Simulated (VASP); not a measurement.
# A VASP study of P (PBEsol): structure first, properties next, part 2 of 6

How well does PBEsol reproduce what experiment finds for P? The cell is relaxed first, and properties follow on it. The start is a cell from a database of measured crystal structures.

VASP 6.6.1, plane waves and PAW; the level of theory is named at each step.

Still holding for the runs below: The k-mesh is coarse for a metal.

So far. Step 2 (Full relaxation (PBEsol)): It ends with a largest force of 0.005 eV/Å and a pressure of -0.02 GPa. The volume lies -5.8 % from that of the database's start, which holds the thermal and zero-point expansion of its experiment. The relaxed cell has a, b, c = 3.328, 10.265, 4.198 Å (conventional setting).

## Step 3: Second relaxation

Level of this step: PBEsol; plane waves and PAW (P) (VASP).

A relaxation keeps the plane waves of the cell it began with, so it is repeated from the new cell, on a basis made for it.

File INCAR:

```
SYSTEM = P
PREC = Accurate
ENCUT = 400
EDIFF = 1E-06
NELM = 100
ISMEAR = 0
SIGMA = 0.05
LREAL = .FALSE.
ALGO = Normal
GGA = PS
NBANDS = 16
LORBIT = 11
LWAVE = .FALSE.
LCHARG = .FALSE.
KPAR = 4
IBRION = 2
NSW = 60
ISIF = 3
EDIFFG = -0.01
```

File POSCAR:

```
P
1.0
    3.3284083192      0.0000000000      0.0000000000
    0.0000000000      0.0000000000      4.1979127613
    1.6642041596     -5.1323015581      0.0000000000
P
4
Direct
    0.1050608639      0.0733903978      0.7898782723
    0.3949391361      0.5733903978      0.2101217277
    0.8949391361      0.9266096022      0.2101217277
    0.6050608639      0.4266096022      0.7898782723
```

File KPOINTS:

```
Automatic mesh
0
Gamma
6 5 6
0 0 0
```

Potentials, in the order of the species: P (PBE family, release 64).

Command:

```console
$ mpirun -np 4 vasp_std
```

Output:

```text
[banner, memory and clock lines left out]
running    4 mpi-ranks, on    1 nodes
 distrk:  each k-point on    1 cores,    4 groups
 distr:  one band on    1 cores,    1 groups

 POSCAR found type information on POSCAR P
 POSCAR found :  1 types and       4 ions
 [... a notice as in an earlier step ...]

 LDA part: xc-table for (Slater+PW92), standard interpolation
 POSCAR, INCAR and KPOINTS ok, starting setup
 FFT: planning ... GRIDC
 FFT: planning ... GRID_SOFT
 FFT: planning ... GRID
 WAVECAR not read
 entering main loop
       N       E                     dE             d eps       ncg     rms          rms(c)
DAV:   1     0.444301021328E+02    0.44430E+02   -0.71072E+03  1248   0.858E+02
DAV:   2    -0.206718561641E+02   -0.65102E+02   -0.62871E+02  1720   0.145E+02
DAV:   3    -0.231972943915E+02   -0.25254E+01   -0.25156E+01  1712   0.308E+01
DAV:   4    -0.232204977628E+02   -0.23203E-01   -0.23200E-01  1608   0.357E+00
DAV:   5    -0.232209010855E+02   -0.40332E-03   -0.40331E-03  1728   0.424E-01    0.101E+01
DAV:   6    -0.230872245267E+02    0.13368E+00   -0.61025E-02  1464   0.141E+00    0.587E+00
DAV:   7    -0.230281850258E+02    0.59040E-01   -0.10055E-01  1584   0.182E+00    0.253E-01
DAV:   8    -0.230277560081E+02    0.42902E-03   -0.98418E-03  1416   0.635E-01    0.146E-01
DAV:   9    -0.230277791759E+02   -0.23168E-04   -0.43467E-04  1760   0.134E-01    0.701E-02
DAV:  10    -0.230277730531E+02    0.61228E-05   -0.68196E-05  1544   0.462E-02    0.274E-02
DAV:  11    -0.230277745558E+02   -0.15027E-05   -0.79054E-06  1584   0.198E-02    0.951E-03
DAV:  12    -0.230277747292E+02   -0.17344E-06   -0.40156E-07   792   0.438E-03
   1 F= -.23027775E+02 E0= -.23027442E+02  d E =-.230278E+02
 curvature:   0.00 expect dE= 0.000E+00 dE for cont linesearch  0.000E+00
 trial: gam= 0.00000 g(F)=  0.554E-05 g(S)=  0.128E-04 ort = 0.000E+00 (trialstep = 0.100E+01)
 search vector abs. value=  0.183E-04
 reached required accuracy - stopping structural energy minimisation
```

The job ended after 3.2 s (4 MPI ranks of Intel Xeon 6975P-C (Granite Rapids), shared host; peak memory 0.59 GiB; 11 s of CPU time).

OUTCAR, selected parts (step 3):

```text
  LATTYP: Found a base centered orthorhombic cell.
 ALAT       =     3.3284083192
 B/A-ratio  =     3.0839374655
 C/A-ratio  =     1.2612373119

 Found     39 irreducible k-points:

   dimension x,y,z NGX =    24 NGY =   28 NGZ =   36
   dimension x,y,z NGXF=    48 NGYF=   56 NGZF=   72

   ENCUT  =  400.0 eV  29.40 Ry    5.42 a.u.   5.43  6.85  8.80*2*pi/ulx,y,z

   NELECT =      20.0000    total number of electrons

 E-fermi :   7.1079

 k-point     1 :       0.0000    0.0000    0.0000
  band No.  band energies     occupation
    ...
      6       2.8843      2.00000
      7       3.0609      2.00000
      8       4.3010      2.00000
      9       4.5369      2.00000
     10       5.8091      2.00000
     11       8.1400      0.00000
     12       8.2875      0.00000
     13       9.0046      0.00000
     14      10.4959      0.00000
     15      12.6018      0.00000
    ...

 k-point     2 :       0.1667    0.0000    0.0000
  band No.  band energies     occupation
    ...
      6       2.0054      2.00000
      7       2.3674      2.00000
      8       4.2577      2.00000
      9       4.4389      2.00000
     10       6.0787      2.00000
     11       8.4638      0.00000
     12       9.1454      0.00000
     13      10.3012      0.00000
     14      10.5434      0.00000
     15      11.1194      0.00000
    ...

  Total        0.0185386     -0.0121271     -0.0238569      0.0000000      0.0000000      0.0000000
  in kB        0.4141956     -0.2709475     -0.5330176      0.0000000      0.0000000      0.0000000
  external PRESSURE =      -0.1299231 kB  Pullay stress =       0.0000000 kB

  energy-cutoff  :      400.00
  volume of cell :       71.71
      direct lattice vectors                 reciprocal lattice vectors
     3.328408319  0.000000000  0.000000000     0.300443907  0.097422179  0.000000000
     0.000000000  0.000000000  4.197912761     0.000000000  0.000000000  0.238213621
     1.664204160 -5.132301558  0.000000000     0.000000000 -0.194844358  0.000000000

 POSITION                                       TOTAL-FORCE (eV/Angst)
 -----------------------------------------------------------------------------------
      1.66420     -4.05389      0.30809         0.000000      0.005356      0.000163
      1.66420     -1.07841      2.40704         0.000000     -0.005356      0.000163
      3.32841     -1.07841      3.88983         0.000000     -0.005356     -0.000163
      3.32841     -4.05389      1.79087         0.000000      0.005356     -0.000163
 -----------------------------------------------------------------------------------
    total drift:                                0.000000     -0.000000      0.000000

  FREE ENERGIE OF THE ION-ELECTRON SYSTEM (eV)
  ---------------------------------------------------
  free  energy   TOTEN  =       -23.0277747292 eV

  energy  without entropy=      -23.0271086225  energy(sigma->0) =      -23.02744168

 total charge
# of ion       s       p       d       tot
------------------------------------------
    1        1.082   1.363   0.000   2.445
    2        1.082   1.363   0.000   2.445
    3        1.082   1.363   0.000   2.445
    4        1.082   1.363   0.000   2.445
--------------------------------------------------
tot          4.327   5.451   0.000   9.778

[... 4 parts as in an earlier step ...]

[... 7 further parts left out ...]
```

Little changed from the start: no atom moved by 0.005 Å and no cell edge by 0.1 %.

Numbers from this step:

| Item | Value |
| --- | --- |
| pressure | -0.01299 GPa |
| SCF cycles over all ionic steps | 12 |

It ends with a largest force of 0.005 eV/Å and a pressure of -0.01 GPa. The volume moved by under 0.01 %: the run met its threshold at the first step.

## Step 4: Density, ELF and potential (PBEsol)

The relaxed cell gets a fresh self-consistent run, on a basis set for its own volume, to fix the density and to check the remaining stress.

INCAR: that of step 3 with these lines changed.

```diff
@@ -13,7 +13,5 @@
 LWAVE = .FALSE.
-LCHARG = .FALSE.
-KPAR = 4
-IBRION = 2
-NSW = 60
-ISIF = 3
-EDIFFG = -0.01
+LCHARG = .TRUE.
+ISIF = 2
+LELF = .TRUE.
+LVHAR = .TRUE.
```

POSCAR is that of step 3.

KPOINTS is that of step 3.

Command:

```console
$ mpirun -np 4 vasp_std
```

Output:

```text
[banner, memory and clock lines left out]
running    4 mpi-ranks, on    1 nodes
 distrk:  each k-point on    4 cores,    1 groups
 distr:  one band on    1 cores,    4 groups

 POSCAR found type information on POSCAR P
 POSCAR found :  1 types and       4 ions
 [... a notice as in an earlier step ...]

 LDA part: xc-table for (Slater+PW92), standard interpolation
 POSCAR, INCAR and KPOINTS ok, starting setup
 FFT: planning ... GRIDC
 FFT: planning ... GRID_SOFT
 FFT: planning ... GRID
 WAVECAR not read
 entering main loop
       N       E                     dE             d eps       ncg     rms          rms(c)
DAV:   1     0.444301021330E+02    0.44430E+02   -0.71072E+03  1248   0.858E+02
[... 1 cycle as in an earlier step ...]
DAV:   3    -0.231972943916E+02   -0.25254E+01   -0.25156E+01  1712   0.308E+01
DAV:   4    -0.232204977620E+02   -0.23203E-01   -0.23200E-01  1608   0.357E+00
DAV:   5    -0.232209010857E+02   -0.40332E-03   -0.40331E-03  1728   0.424E-01    0.101E+01
DAV:   6    -0.230872245265E+02    0.13368E+00   -0.61025E-02  1464   0.141E+00    0.587E+00
DAV:   7    -0.230281850259E+02    0.59040E-01   -0.10055E-01  1584   0.182E+00    0.253E-01
[... 1 cycle as in an earlier step ...]
DAV:   9    -0.230277791756E+02   -0.23168E-04   -0.43467E-04  1760   0.134E-01    0.701E-02
DAV:  10    -0.230277730525E+02    0.61231E-05   -0.68196E-05  1544   0.462E-02    0.274E-02
DAV:  11    -0.230277745556E+02   -0.15031E-05   -0.79054E-06  1584   0.198E-02    0.951E-03
DAV:  12    -0.230277747298E+02   -0.17426E-06   -0.40156E-07   792   0.438E-03
   1 F= -.23027775E+02 E0= -.23027442E+02  d E =-.666107E-03
```

Run time: 3.2 s. Hardware: 4 MPI ranks; peak memory 0.45 GiB; 11 s of CPU time.

OUTCAR, selected parts (step 4):

```text
 Found     39 irreducible k-points:

   NELECT =      20.0000    total number of electrons

 E-fermi :   7.1079

  Total        0.0185386     -0.0121271     -0.0238568      0.0000000      0.0000000      0.0000000
  in kB        0.4141957     -0.2709476     -0.5330175      0.0000000      0.0000000      0.0000000
  external PRESSURE =      -0.1299231 kB  Pullay stress =       0.0000000 kB

  FREE ENERGIE OF THE ION-ELECTRON SYSTEM (eV)
  ---------------------------------------------------
  free  energy   TOTEN  =       -23.0277747298 eV

  energy  without entropy=      -23.0271086231  energy(sigma->0) =      -23.02744168

[... 18 parts as in an earlier step ...]
```

Numbers from this step:

```
SCF cycles : 12
```

Valence electrons inside each PAW sphere by angular momentum. Sphere charges, by row:

| atom | s (e) | p (e) | d (e) | tot (e) |
| --- | --- | --- | --- | --- |
| P1 | 1.082 | 1.363 | 0 | 2.445 |
| P2 | 1.082 | 1.363 | 0 | 2.445 |
| P3 | 1.082 | 1.363 | 0 | 2.445 |
| P4 | 1.082 | 1.363 | 0 | 2.445 |

ELF in the bc plane of the conventional cell at fractional x = 0.000, with atoms of P within 0.2 Å of it. It is the smooth field of the valence electrons, not physical close to the nuclei.

Ten even steps from '0' (0.04) to '9' (0.95), each cell a mean:
```
88889972001221000000016985258
66789840013443100000004774356
32344300245665322343101355654
00000001676346666898610124542
00000003897337888899940011210
00110003899778986479960000000
02332001699987774248850000000
24554310267764455456520011111
55556640011211135554200467644
76336872000000013331003899887
98558983000000001110006998788
```
Columns run along b (10.3 Å), rows up along c (4.2 Å), edges of the conventional cell, whose origin can differ from the input's. Atoms in or near the plane, at fractional coordinates: P at (0.11, 0.07), P at (0.39, 0.57), P at (0.89, 0.93), P at (0.61, 0.43).

Electrostatic potential energy in the bc plane of the conventional cell at fractional x = 0.000, with atoms of P within 0.2 Å of it. With pseudopotentials it is smooth inside the atoms' cores, unlike the true potential.

Values in eV, 6 rows by 16 columns, each cell a mean:
```
 -7 -29 -18   1   3   1  -1   1   2   2   3   3  -1 -44 -85 -38
  1   1   2   3   1 -17 -41 -14   0  -1   1   3   2 -10 -25  -8
  2   2   3   3   0 -45 -86 -39 -11 -46 -31  -1   3   2   1   2
  1  -1   0   3   2 -11 -31 -11 -21 -81 -62  -5   3   3   2   2
 -7 -38 -26  -1   3   3   1   1  -4 -23 -15   0   3   2  -1   0
-22 -82 -64  -5   3   3   2   2   2   1   1   3   1 -20 -50 -18
```
Columns run along b (10.3 Å; values clipped at the 3rd and 97th percentile), rows up along c (4.2 Å), edges of the conventional cell, whose origin can differ from the input's. Atoms in or near the plane, at fractional coordinates: P at (0.11, 0.07), P at (0.39, 0.57), P at (0.89, 0.93), P at (0.61, 0.43).

Valence density in the bc plane of the conventional cell at fractional x = 0.000, with atoms of P within 0.2 Å of it. It is the smooth field of the valence electrons, not physical close to the nuclei.

Ten even steps from '0' (-0.14 e/Å³) to '9' (0.79 e/Å³), each cell a mean:
```
88889632222332222222223682079
55665422234543222222223575477
33333222246775333332222357764
22222222367467655654322234543
22222222486039888897422223332
22222222478679998259632222222
23333222357877786138532222222
34665322234444467776422222222
57777532222222245664322234433
78416742222222223433222467776
99427842222222222222223597699
```
Columns run along b (10.3 Å), rows up along c (4.2 Å), edges of the conventional cell, whose origin can differ from the input's. Atoms in or near the plane, at fractional coordinates: P at (0.11, 0.07), P at (0.39, 0.57), P at (0.89, 0.93), P at (0.61, 0.43).

In this run the pressure is -0.01 GPa, small enough to go on.

## Step 5: Band structure (PBEsol)

Levels along the symmetry lines show where the bands peak and cross; KPOINTS_OPT computes them in the converged potential.

File INCAR:

```
SYSTEM = P
PREC = Accurate
ENCUT = 400
EDIFF = 1E-06
NELM = 100
ISMEAR = 0
SIGMA = 0.05
LREAL = .FALSE.
ALGO = Normal
GGA = PS
NBANDS = 24
LORBIT = 11
LWAVE = .FALSE.
LCHARG = .FALSE.
KPAR = 4
```

POSCAR is that of step 4.

KPOINTS is that of step 4.

File KPOINTS_OPT:

```
Line mode
16
Line-mode
Reciprocal
  0.00000000   0.00000000   0.00000000 GAMMA
  0.55257253   0.00000000   0.27628627 X

  0.55257253   0.00000000   0.27628627 X
  0.50000000   0.00000000   0.00000000 S

  0.50000000   0.00000000   0.00000000 S
  0.50000000   0.50000000   0.00000000 R

  0.50000000   0.50000000   0.00000000 R
  0.55257253   0.50000000   0.27628627 A

  0.55257253   0.50000000   0.27628627 A
  0.00000000   0.50000000   0.00000000 Z

  0.00000000   0.50000000   0.00000000 Z
  0.00000000   0.00000000   0.00000000 GAMMA

  0.00000000   0.00000000   0.00000000 GAMMA
  0.00000000   0.00000000  -0.50000000 Y

  0.00000000   0.00000000  -0.50000000 Y
  0.44742747   0.00000000  -0.27628627 X1

  0.44742747   0.00000000  -0.27628627 X1
  0.44742747   0.50000000  -0.27628627 A1

  0.44742747   0.50000000  -0.27628627 A1
  0.00000000   0.50000000  -0.50000000 T

  0.00000000   0.50000000  -0.50000000 T
  0.00000000   0.00000000  -0.50000000 Y

  0.00000000   0.50000000   0.00000000 Z
  0.00000000   0.50000000  -0.50000000 T
```

Command:

```console
$ mpirun -np 4 vasp_std
```

Output:

```text
[... set-up lines as in an earlier step ...]
 entering main loop
       N       E                     dE             d eps       ncg     rms          rms(c)
DAV:   1     0.400609532885E+02    0.40061E+02   -0.68300E+03  1872   0.575E+02
DAV:   2    -0.205398998608E+02   -0.60601E+02   -0.57805E+02  2448   0.117E+02
DAV:   3    -0.231987118014E+02   -0.26588E+01   -0.26398E+01  2480   0.222E+01
DAV:   4    -0.232206377719E+02   -0.21926E-01   -0.21922E-01  2232   0.254E+00
DAV:   5    -0.232209070136E+02   -0.26924E-03   -0.26924E-03  2536   0.263E-01    0.101E+01
DAV:   6    -0.230871770553E+02    0.13373E+00   -0.36096E-02  2200   0.937E-01    0.589E+00
DAV:   7    -0.230280084798E+02    0.59169E-01   -0.73306E-02  2416   0.125E+00    0.235E-01
DAV:   8    -0.230277476923E+02    0.26079E-03   -0.94684E-03  2184   0.465E-01    0.140E-01
DAV:   9    -0.230277737912E+02   -0.26099E-04   -0.44397E-04  2448   0.961E-02    0.729E-02
DAV:  10    -0.230277724360E+02    0.13551E-05   -0.43348E-05  2272   0.286E-02    0.300E-02
DAV:  11    -0.230277745850E+02   -0.21489E-05   -0.68344E-06  2416   0.131E-02    0.825E-03
DAV:  12    -0.230277747433E+02   -0.15829E-06   -0.29915E-07  1496   0.270E-03
   1 F= -.23027775E+02 E0= -.23027442E+02  d E =-.666116E-03
 Start KPOINTS_OPT (optional k-point list driver)
k-point batch [1-39\192]
       N       E                     dE             ncg
DAV:   1     0.271180878070E+04   -0.16083E+05     1872
DAV:   2     0.402919246339E+03   -0.23089E+04     2344
DAV:   3     0.303059963565E+03   -0.99859E+02     2456
DAV:   4     0.302298618380E+03   -0.76135E+00     2280
DAV:   5     0.302289794042E+03   -0.88243E-02     2472
DAV:   6     0.302289652987E+03   -0.14106E-03     2328
DAV:   7     0.302289650712E+03   -0.22748E-05     2176
DAV:   8     0.302289650481E+03   -0.23132E-06     1776
[...]
k-point batch [157-192\192]
       N       E                     dE             ncg
DAV:   1     0.447542178615E+04   -0.11340E+05     1728
DAV:   2     0.223490936425E+04   -0.22405E+04     2360
DAV:   3     0.213064314853E+04   -0.10427E+03     2216
DAV:   4     0.212981065100E+04   -0.83250E+00     2032
DAV:   5     0.212980071153E+04   -0.99395E-02     2280
DAV:   6     0.212980055069E+04   -0.16084E-03     2032
DAV:   7     0.212980054792E+04   -0.27730E-05     2008
DAV:   8     0.212980054766E+04   -0.25698E-06     1512
```

Elapsed: 12 s, on 4 MPI ranks; peak memory 0.77 GiB.

Parts of OUTCAR (step 5):

```text
   k-points           NKPTS =     39   k-points in BZ     NKDIM =     39   number of bands    NBANDS=     24

   NELECT =      20.0000    total number of electrons

 E-fermi :   7.1079

 k-point     3 :       0.3333    0.0000    0.0000
  band No.  band energies     occupation
    ...
      6       1.6389      2.00000
      7       3.1759      2.00000
      8       4.3253      2.00000
      9       4.5914      2.00000
     10       5.5412      2.00000
     11       7.4092      0.00000
     12       8.7109      0.00000
     13       9.1265      0.00000
     14       9.6458      0.00000
     15       9.8464      0.00000
    ...

  Total        0.0184867     -0.0123460     -0.0238788      0.0000000      0.0000000      0.0000000
  in kB        0.4130365     -0.2758376     -0.5335088      0.0000000      0.0000000      0.0000000
  external PRESSURE =      -0.1321033 kB  Pullay stress =       0.0000000 kB

 POSITION                                       TOTAL-FORCE (eV/Angst)
 -----------------------------------------------------------------------------------
      1.66420     -4.05389      0.30809         0.000000      0.005304      0.000117
      1.66420     -1.07841      2.40704        -0.000000     -0.005304      0.000117
      3.32841     -1.07841      3.88983        -0.000000     -0.005304     -0.000117
      3.32841     -4.05389      1.79087         0.000000      0.005304     -0.000117
 -----------------------------------------------------------------------------------
    total drift:                                0.000000     -0.000000      0.000000

  FREE ENERGIE OF THE ION-ELECTRON SYSTEM (eV)
  ---------------------------------------------------
  free  energy   TOTEN  =       -23.0277747433 eV

  energy  without entropy=      -23.0271086274  energy(sigma->0) =      -23.02744169

[... 15 parts as in an earlier step ...]

[... 1 further part left out ...]
```

The cell is typed on its shortest vectors, so the axes of tensors and the coordinates of k-points follow the printed cell and not the standard setting.

Numbers from this step:

```
bands    : 24
pressure : -0.01321 GPa
```

Electronic bands along the path, in eV, zero at the Fermi level; # counts the bands kept:

| point | #5 | #6 | #7 | #8 | #9 | #10 | #11 | #12 |
| --- | --- | --- | --- | --- | --- | --- | --- | --- |
| Γ | -4.05 | -2.81 | -2.57 | -1.30 | 1.03 | 1.18 | 1.90 | 3.39 |
| 0.53 of the way | -4.20 | -2.56 | -2.50 | -1.29 | 0.81 | 1.66 | 1.88 | 2.38 |
| X | -3.62 | -3.16 | -2.79 | -2.10 | 0.61 | 0.73 | 1.23 | 1.88 |
| 0.47 of the way | -3.40 | -3.12 | -2.84 | -2.24 | 0.61 | 0.68 | 1.42 | 1.45 |
| S | -3.19 | -3.19 | -2.60 | -2.60 | 0.85 | 0.85 | 1.08 | 1.08 |
| 0.47 of the way | -4.22 | -4.22 | -2.22 | -2.22 | 1.57 | 1.57 | 2.60 | 2.60 |
| R | -5.69 | -5.69 | -2.02 | -2.02 | 1.64 | 1.64 | 4.64 | 4.64 |
| 0.53 of the way | -5.07 | -5.07 | -2.08 | -2.08 | 1.89 | 1.89 | 4.53 | 4.53 |
| A | -4.66 | -4.66 | -2.04 | -2.04 | 2.07 | 2.07 | 4.10 | 4.10 |
| 0.47 of the way | -4.52 | -4.52 | -2.99 | -2.99 | 3.28 | 3.28 | 4.21 | 4.21 |
| Z | -3.05 | -3.05 | -0.91 | -0.91 | 1.48 | 1.48 | 2.30 | 2.30 |
| 0.53 of the way | -3.77 | -2.68 | -2.60 | -0.89 | 1.38 | 1.51 | 2.53 | 2.82 |
| Γ | -4.05 | -2.81 | -2.57 | -1.30 | 1.03 | 1.18 | 1.90 | 3.39 |
| 0.47 of the way | -4.18 | -2.88 | -2.35 | -0.48 | 0.81 | 1.19 | 2.26 | 3.26 |
| Y | -4.31 | -2.11 | -1.73 | -0.29 | 0.51 | 0.62 | 2.42 | 3.12 |
| 0.47 of the way | -5.22 | -3.51 | -1.47 | -0.57 | 0.19 | 1.01 | 3.10 | 3.81 |
| X1 | -3.62 | -3.16 | -2.79 | -2.10 | 0.61 | 0.73 | 1.23 | 1.88 |
| 0.47 of the way | -4.81 | -3.76 | -2.16 | -1.67 | 0.75 | 1.92 | 2.50 | 2.79 |
| A1 | -4.66 | -4.66 | -2.04 | -2.04 | 2.07 | 2.07 | 4.10 | 4.10 |
| 0.47 of the way | -2.66 | -2.66 | -1.18 | -1.18 | 1.59 | 1.59 | 3.32 | 3.32 |
| T | -2.40 | -2.40 | -1.26 | -1.26 | 1.35 | 1.35 | 2.73 | 2.73 |
| 0.47 of the way | -3.54 | -2.37 | -0.92 | -0.36 | 0.57 | 1.48 | 1.69 | 2.54 |
| Y | -4.31 | -2.11 | -1.73 | -0.29 | 0.51 | 0.62 | 2.42 | 3.12 |
| jump to Z | -3.05 | -3.05 | -0.91 | -0.91 | 1.48 | 1.48 | 2.30 | 2.30 |
| 0.47 of the way | -3.09 | -3.09 | -1.00 | -1.00 | 1.57 | 1.57 | 2.53 | 2.53 |
| T | -2.40 | -2.40 | -1.26 | -1.26 | 1.35 | 1.35 | 2.73 | 2.73 |

There is no gap at this level.

(Continued in part 3 of 6.)

[Lines on the potential files, build, host, timing and source positions are cut from VASP's logs without a mark.]

[Logs are printed without paths, hosts, clocks, repeated set-up lines and the standing remarks that a program may print on its own settings, such as how far it seeks lower states.]

[Hosts, paths, dates, database ids (printed as entryN), source tags and the programs' standing remarks are cut or masked in the printed files.]

[A measured line is paired with the nearest computed mode of its activity, which favours agreement.]

[In band tables of VASP the shares of atoms and orbitals are scaled to a sum of 1 inside the atoms' spheres.]
